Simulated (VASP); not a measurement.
# BiClO (P4/nmm) in VASP: relaxation of cell and atoms with PBEsol+D3(BJ)

Aim: the relaxation of cell and atoms of BiClO with PBEsol+D3(BJ).

Everything below comes from runs of VASP 6.6.1. Logs are shortened: lines on timing, memory, paths and dates and some standing lists are left out, and cuts for length are marked.

**1. The cell of the first run**

It takes space group P4/nmm (No. 129, tetragonal). Conventional cell: a = 3.860 Å, b = 3.860 Å, c = 7.118 Å, α = 90.00°, β = 90.00°, γ = 90.00°. Bi (site symmetry 4mm) has 4 O at 2.30 Å and 4 Cl at 3.02 Å within 3.1 Å. Cl (site symmetry 4mm) has 6 Bi at 3.02 to 3.80 Å and 4 O at 3.19 Å and 8 Cl at 3.40 to 3.86 Å within 4.0 Å. Within 3.0 Å of O (site symmetry -4m2) lie 4 Bi at 2.30 Å and 4 O at 2.73 Å.

**2. Relaxation of cell and atoms, PBEsol+D3(BJ), non-collinear spin, zero start, spin-orbit coupling**

Input file INCAR:

```
SYSTEM = BiClO
PREC = Accurate ; ENCUT = 600
EDIFF = 1E-6 ; ISMEAR = 0
SIGMA = 0.01 ; LREAL = .FALSE.
LASPH = .TRUE. ; NELM = 150
ALGO = Normal ; ISIF = 3
LWAVE = .FALSE. ; LCHARG = .FALSE.
MAGMOM = 0 0 0 0 0 0 0 0 0 0 0 0 0 0 0 0 0 0 ; LORBIT = 11
LSORBIT = .TRUE. ; GGA_COMPAT = .FALSE.
LORBMOM = .TRUE. ; GGA = PS
IVDW = 12 ; IBRION = 2
NSW = 80 ; EDIFFG = -0.001
KPAR = 4
```

Input file KPOINTS:

```
Automatic mesh
0
G
  6 6 4
  0 0 0
```

Input file POSCAR:

```
BiClO
1.0
    3.8603433445      0.0000000000      0.0000000000
    0.0000000000      3.8603433445      0.0000000000
    0.0000000000      0.0000000000      7.1183487229
Bi Cl O
2 2 2
Direct
    0.5000000000      0.0000000000      0.3231634129
    0.0000000000      0.5000000000      0.6768365871
    0.0000000000      0.5000000000      0.1423810556
    0.5000000000      0.0000000000      0.8576189444
    0.0000000000      0.0000000000      0.5000000000
    0.5000000000      0.5000000000      0.5000000000
```

Potentials or basis: VASP PAW PBE potentials, release 64 (Bi_d, Cl, O).

Started as:

```
$ cat potpaw_PBE.64/Bi_d/POTCAR potpaw_PBE.64/Cl/POTCAR potpaw_PBE.64/O/POTCAR > POTCAR
$ mpirun -np 4 vasp_ncl > vasp.out
```

OUTCAR:

```text
SYSTEM = BiClO
   PREC = Accurate
   ENCUT = 600
   EDIFF = 1E-6
   ISMEAR = 0
   LREAL = .FALSE.
   LASPH = .TRUE.
   NELM = 150
   ISIF = 3
   LORBIT = 11
   LSORBIT = .TRUE.
   GGA = PS
   IVDW = 12
   IBRION = 2
   NSW = 80
   EDIFFG = -0.001
 IVDW          = 12

 ion  position               nearest neighbor table
   1  0.500  0.000  0.323-   5 2.30   6 2.30   6 2.30   5 2.30   3 3.02   3 3.02   3 3.02   3 3.02
                             2 3.71   2 3.71   2 3.71   2 3.71
   2  0.000  0.500  0.677-   5 2.30   6 2.30   5 2.30   6 2.30   4 3.02   4 3.02   4 3.02   4 3.02
                             1 3.71   1 3.71   1 3.71   1 3.71
   3  0.000  0.500  0.142-   1 3.02   1 3.02   1 3.02   1 3.02
   4  0.500  0.000  0.858-   2 3.02   2 3.02   2 3.02   2 3.02
   5  0.000  0.000  0.500-   1 2.30   2 2.30   2 2.30   1 2.30
   6  0.500  0.500  0.500-   1 2.30   2 2.30   1 2.30   2 2.30

  LATTYP: Found a simple tetragonal cell.
 ALAT       =     3.8603433445
 C/A-ratio  =     1.8439677738

  Lattice vectors:

 A1 = (   3.8603433445,   0.0000000000,   0.0000000000)
 A2 = (   0.0000000000,   3.8603433445,   0.0000000000)
 A3 = (   0.0000000000,   0.0000000000,   7.1183487229)

Analysis of symmetry for initial positions (statically):
=====================================================================
 Subroutine PRICEL returns:
 Original cell was already a primitive cell.

 Routine SETGRP: Setting up the symmetry group for a
 simple tetragonal supercell.

 Subroutine GETGRP returns: Found 16 space group operations
 (whereof  8 operations were pure point group operations)
 out of a pool of 16 trial point group operations.

The static configuration has the point symmetry D_2d.
 The point group associated with its full space group is D_4h.

Analysis of symmetry for dynamics (positions and initial velocities):
=====================================================================
 Subroutine PRICEL returns:
 Original cell was already a primitive cell.

 Routine SETGRP: Setting up the symmetry group for a
 simple tetragonal supercell.

 Subroutine GETGRP returns: Found 16 space group operations
 (whereof  8 operations were pure point group operations)
 out of a pool of 16 trial point group operations.

The dynamic configuration has the point symmetry D_2d.
 The point group associated with its full space group is D_4h.

Analysis of structural, dynamic, and magnetic symmetry:
=====================================================================
 Subroutine PRICEL returns:
 Original cell was already a primitive cell.

 Routine SETGRP: Setting up the symmetry group for a
 simple tetragonal supercell.

 Subroutine GETGRP returns: Found 16 space group operations
 (whereof  8 operations were pure point group operations)
 out of a pool of 16 trial point group operations.

The overall configuration has the point symmetry D_2d.
 The point group associated with its full space group is D_4h.

 Subroutine INISYM returns: Found 16 space group operations
 (whereof  8 operations are pure point group operations),
 and found     1 'primitive' translations

----------------------------------------------------------------------------------------

                                     Primitive cell

  volume of cell :     106.0794

  direct lattice vectors                    reciprocal lattice vectors
     3.860343344  0.000000000  0.000000000     0.259044316  0.000000000  0.000000000
     0.000000000  3.860343344  0.000000000     0.000000000  0.259044316  0.000000000
     0.000000000  0.000000000  7.118348723     0.000000000  0.000000000  0.140482019

  length of vectors
     3.860343344  3.860343344  7.118348723     0.259044316  0.259044316  0.140482019

  position of ions in fractional coordinates (direct lattice)
     0.500000000  0.000000000  0.323163413
     0.000000000  0.500000000  0.676836587
     0.000000000  0.500000000  0.142381056
     0.500000000  0.000000000  0.857618944
     0.000000000  0.000000000  0.500000000
     0.500000000  0.500000000  0.500000000

  ion indices of the primitive-cell ions
   primitive index   ion index
                 1           1
                 2           2
                 3           3
                 4           4
                 5           5
                 6           6

----------------------------------------------------------------------------------------

 KPOINTS: Automatic mesh

Automatic generation of k-mesh.
 Grid dimensions read from file:
 generate k-points for:    6    6    4

 Generating k-lattice:

  Cartesian coordinates                     Fractional coordinates (reciprocal lattice)
     0.043174053  0.000000000  0.000000000     0.166666667  0.000000000  0.000000000
     0.000000000  0.043174053  0.000000000     0.000000000  0.166666667  0.000000000
     0.000000000  0.000000000  0.035120505     0.000000000  0.000000000  0.250000000

  Length of vectors
     0.043174053  0.043174053  0.035120505

  Shift w.r.t. Gamma in fractional coordinates (k-lattice)
     0.000000000  0.000000000  0.000000000

[... 83 lines left out ...]
  energy-cutoff  :      600.00
  volume of cell :      106.08
 maximum number of plane-waves:      7168
 NGX is ok and might be reduce to    32
   NGX = 15   NGY = 15   NGZ = 29

--------------------------------------- Ionic step        1  -------------------------------------------

 number of electron      56.0000000 magnetization       0.0000000      0.0000000      0.0000000

 number of electron      56.0000004 magnetization      -0.0000000      0.0000000     -0.0000000

 number of electron      56.0000004 magnetization      -0.0000000     -0.0000000     -0.0000000

 number of electron      56.0000004 magnetization       0.0000000     -0.0000000      0.0000000

 Free energy of the ion-electron system (eV)
  ---------------------------------------------------
  ext. energy  EPLUGINS =         0.00000000
  ---------------------------------------------------
  free energy    TOTEN  =       -31.79347953 eV

  energy without entropy =      -31.79347953  energy(sigma->0) =      -31.79347953

------------------------ aborting loop because EDIFF is reached ----------------------------------------

 Edisp (eV)   -1.61465

 E8    (eV) :    -1.0372
[... 125 lines left out ...]
  FREE ENERGIE OF THE ION-ELECTRON SYSTEM (eV)
  ---------------------------------------------------
  free  energy   TOTEN  =       -33.4091042640 eV

  energy  without entropy=      -33.4091042640  energy(sigma->0) =      -33.40910426

[... ionic steps 4 to 24 ...]

--------------------------------------- Ionic step       25  -------------------------------------------

 number of electron      56.0000001 magnetization       0.0000000      0.0000000      0.0000000

------------------------ aborting loop because EDIFF is reached ----------------------------------------
[... 83 lines left out ...]
--------------------------------------- Ionic step       27  -------------------------------------------

 number of electron      56.0000001 magnetization      -0.0000000     -0.0000000      0.0000000

 Free energy of the ion-electron system (eV)
  ---------------------------------------------------
  ext. energy  EPLUGINS =         0.00000000
  ---------------------------------------------------
  free energy    TOTEN  =       -31.79716448 eV

  energy without entropy =      -31.79716448  energy(sigma->0) =      -31.79716448

 E-fermi :   5.2531     XC(G=0): -10.7974

 val. band max:        5.1842677601   @ k =   0.3333   0.0000   0.5000
 cond. band min:       7.6051251454   @ k =   0.0000   0.0000   0.5000
 fundamental gap:      2.4208573852
 Fermi energy:         5.2530752782

 k-point     1 :       0.0000    0.0000    0.0000
  band No.  band energies     occupation
      1     -18.0582      1.00000
      2     -18.0582      1.00000
      3     -18.0227      1.00000
      4     -18.0227      1.00000
      5     -18.0188      1.00000
      6     -18.0188      1.00000
[... 1645 lines left out ...]
     65      11.2930      0.00000
     66      11.2930      0.00000

 [... further k-points ...]

------------------------ aborting loop because EDIFF is reached ----------------------------------------

 Edisp (eV)   -1.61207

 E8    (eV) :    -1.0355
[... 29 lines left out ...]
  FREE ENERGIE OF THE ION-ELECTRON SYSTEM (eV)
  ---------------------------------------------------
  free  energy   TOTEN  =       -33.4092331935 eV

  energy  without entropy=      -33.4092331935  energy(sigma->0) =      -33.40923319

 reached required accuracy - stopping structural energy minimisation

 orbital moment (x)

 # of ion     p       d       tot
 ----------------------------------------
  1         0.000   0.000   0.000
  2         0.000  -0.000  -0.000
  3         0.000   0.000   0.000
  4         0.000   0.000   0.000
  5         0.000   0.000   0.000
  6         0.000   0.000   0.000
 ----------------------------------------
            0.000  -0.000   0.000

 orbital moment (y)

 # of ion     p       d       tot
 ----------------------------------------
  1         0.000   0.000   0.000
  2         0.000  -0.000   0.000
  3        -0.000   0.000  -0.000
  4         0.000   0.000   0.000
  5         0.000   0.000   0.000
  6         0.000   0.000   0.000
 ----------------------------------------
            0.000   0.000   0.000

 orbital moment (z)

 # of ion     p       d       tot
 ----------------------------------------
  1         0.000   0.000   0.000
  2         0.000  -0.000   0.000
  3         0.000   0.000   0.000
  4         0.000   0.000   0.000
  5         0.000   0.000   0.000
  6         0.000   0.000   0.000
 ----------------------------------------
            0.000   0.000   0.000

 Spin-Orbit-Coupling matrix elements

 Ion:    1  E_soc:     -1.0009140
 l=   1
     0.0000000    -0.1055933    -0.0984050
    -0.1055933     0.0000000    -0.1055933
    -0.0984050    -0.1055933     0.0000000
 l=   2
     0.0000000    -0.0127569     0.0000000    -0.0127569    -0.0507855
    -0.0127569     0.0000000    -0.0384714    -0.0124384    -0.0125924
     0.0000000    -0.0384714     0.0000000    -0.0384714     0.0000000
    -0.0127569    -0.0124384    -0.0384714     0.0000000    -0.0125924
    -0.0507855    -0.0125924     0.0000000    -0.0125924     0.0000000
 l=   3
     0.0000000     0.0000000     0.0000000     0.0000000     0.0000000     0.0000000     0.0000000
     0.0000000     0.0000000     0.0000000     0.0000000     0.0000000     0.0000000     0.0000000
     0.0000000     0.0000000     0.0000000     0.0000000     0.0000000     0.0000000     0.0000000
     0.0000000     0.0000000     0.0000000     0.0000000     0.0000000     0.0000000     0.0000000
[... 89 lines left out ...]
 l=   2
     0.0000000     0.0000000     0.0000000     0.0000000     0.0000000
     0.0000000     0.0000000     0.0000000     0.0000000     0.0000000
     0.0000000     0.0000000     0.0000000     0.0000000     0.0000000
     0.0000000     0.0000000     0.0000000     0.0000000     0.0000000
     0.0000000     0.0000000     0.0000000     0.0000000     0.0000000
 l=   3
     0.0000000     0.0000000     0.0000000     0.0000000     0.0000000     0.0000000     0.0000000
     0.0000000     0.0000000     0.0000000     0.0000000     0.0000000     0.0000000     0.0000000
     0.0000000     0.0000000     0.0000000     0.0000000     0.0000000     0.0000000     0.0000000
     0.0000000     0.0000000     0.0000000     0.0000000     0.0000000     0.0000000     0.0000000
     0.0000000     0.0000000     0.0000000     0.0000000     0.0000000     0.0000000     0.0000000
     0.0000000     0.0000000     0.0000000     0.0000000     0.0000000     0.0000000     0.0000000
     0.0000000     0.0000000     0.0000000     0.0000000     0.0000000     0.0000000     0.0000000

 total charge

# of ion       s       p       d       tot
------------------------------------------
    1        1.639   0.870  10.023  12.532
    2        1.639   0.870  10.023  12.532
    3        1.595   3.495   0.000   5.090
    4        1.595   3.495   0.000   5.090
    5        1.571   3.398   0.000   4.969
    6        1.571   3.398   0.000   4.969
--------------------------------------------------
tot          9.609  15.525  20.046  45.180

 magnetization (x)

# of ion       s       p       d       tot
------------------------------------------
    1        0.000   0.000   0.000   0.000
    2        0.000   0.000   0.000   0.000
    3        0.000   0.000   0.000   0.000
    4        0.000   0.000   0.000   0.000
    5        0.000   0.000   0.000   0.000
    6        0.000   0.000   0.000   0.000
--------------------------------------------------
tot          0.000   0.000   0.000   0.000

 magnetization (y)

# of ion       s       p       d       tot
------------------------------------------
    1       -0.000  -0.000  -0.000  -0.000
    2       -0.000  -0.000   0.000  -0.000
    3        0.000  -0.000   0.000  -0.000
    4       -0.000   0.000   0.000   0.000
    5        0.000  -0.000   0.000  -0.000
    6        0.000   0.000   0.000   0.000
--------------------------------------------------
tot         -0.000  -0.000   0.000  -0.000

 magnetization (z)

# of ion       s       p       d       tot
------------------------------------------
    1        0.000   0.000   0.000   0.000
    2        0.000   0.000   0.000   0.000
    3        0.000   0.000   0.000   0.000
    4        0.000   0.000   0.000   0.000
    5        0.000   0.000   0.000   0.000
    6        0.000   0.000   0.000   0.000
--------------------------------------------------
tot          0.000   0.000   0.000   0.000
```

It took 27 min on 4 MPI ranks of Intel Xeon Platinum 8488C (Sapphire Rapids), shared host; peak memory 0.78 GiB.

Results:

```
Free energy                                           : -33.4092 eV
Relaxed volume                                        : 17.71 Å³/atom
Relaxed cell                                          : a = 3.862 Å, b = 3.862 Å, c = 7.124 Å, α = 90.00°, β = 90.00°, γ = 90.00°
Space group after relaxing (to 0.1 Å)                 : P4/nmm (No. 129)
Energy gained by relaxing                             : 0.2 meV/atom
Ionic steps                                           : 27
Pressure after relaxing                               : 0.0 GPa
Net moment                                            : 0.00 μB per cell
Valence electrons inside the program's atomic spheres : Bi 12.53; Cl 5.09; O 4.97
Dispersion energy per atom                            : -0.269 eV
```

Step by step:
| step | energy change (eV) | largest force (eV/Å) | pressure (GPa) | volume (Å³) |
| --- | --- | --- | --- | --- |
| 1 | 0.0000 | 0.1441 | 0.36 | 106.08 |
| 2 | -0.0004 | 0.0637 | -0.46 | 106.70 |
| 3 | -0.0010 | 0.0281 | -0.12 | 106.43 |
| 4 | -0.0011 | 0.0037 | -0.03 | 106.29 |
| 5 | -0.0011 | 0.0053 | -0.01 | 106.23 |
| 6 | -0.0011 | 0.0008 | 0.01 | 106.25 |
| 7 | -0.0011 | 0.0024 | 0.00 | 106.27 |
| 8 | -0.0011 | 0.0002 | -0.02 | 106.27 |
| 9 | -0.0011 | 0.0018 | -0.02 | 106.26 |
| 10 | -0.0011 | 0.0020 | -0.02 | 106.26 |
| 11 | -0.0011 | 0.0063 | 0.02 | 106.22 |
| 12 | -0.0011 | 0.0023 | 0.04 | 106.24 |
| 13 | -0.0011 | 0.0003 | 0.03 | 106.25 |
| 14 | -0.0011 | 0.0023 | 0.03 | 106.25 |
| 15 | -0.0011 | 0.0018 | 0.02 | 106.25 |
| 16 | -0.0011 | 0.0019 | 0.01 | 106.26 |
| 17 | -0.0011 | 0.0005 | 0.00 | 106.25 |
| 18 | -0.0011 | 0.0005 | 0.00 | 106.25 |
| 19 | -0.0011 | 0.0006 | 0.00 | 106.25 |
| 20 | -0.0011 | 0.0006 | 0.00 | 106.25 |
| 21 | -0.0011 | 0.0011 | 0.01 | 106.25 |
| 22 | -0.0011 | 0.0041 | 0.01 | 106.25 |
| 23 | -0.0011 | 0.0009 | -0.01 | 106.26 |
| 24 | -0.0011 | 0.0040 | -0.02 | 106.25 |
| 25 | -0.0011 | 0.0051 | -0.02 | 106.25 |
| 26 | -0.0011 | 0.0053 | -0.01 | 106.25 |
| 27 | -0.0011 | 0.0006 | 0.00 | 106.25 |

Final structure:
```xyz
6
Lattice="3.8620 0.0000 0.0000 0.0000 3.8620 0.0000 0.0000 0.0000 7.1238" Properties=species:S:1:pos:R:3 pbc="T T T"
Bi    1.9310    0.0000    2.2960
Bi    0.0000    1.9310    4.8278
Cl    0.0000    1.9310    1.0150
Cl    1.9310    0.0000    6.1088
O     0.0000    0.0000    3.5619
O     1.9310    1.9310    3.5619
```

Moments on the atoms (μB; x, y, z):
```
Bi  0.00 0.00 0.00
Bi  0.00 0.00 0.00
Cl  0.00 0.00 0.00
Cl  0.00 0.00 0.00
O   0.00 0.00 0.00
O   0.00 0.00 0.00
```

Caveat: the PAW data sets were made with another functional, which shifts forces and pressure a little.
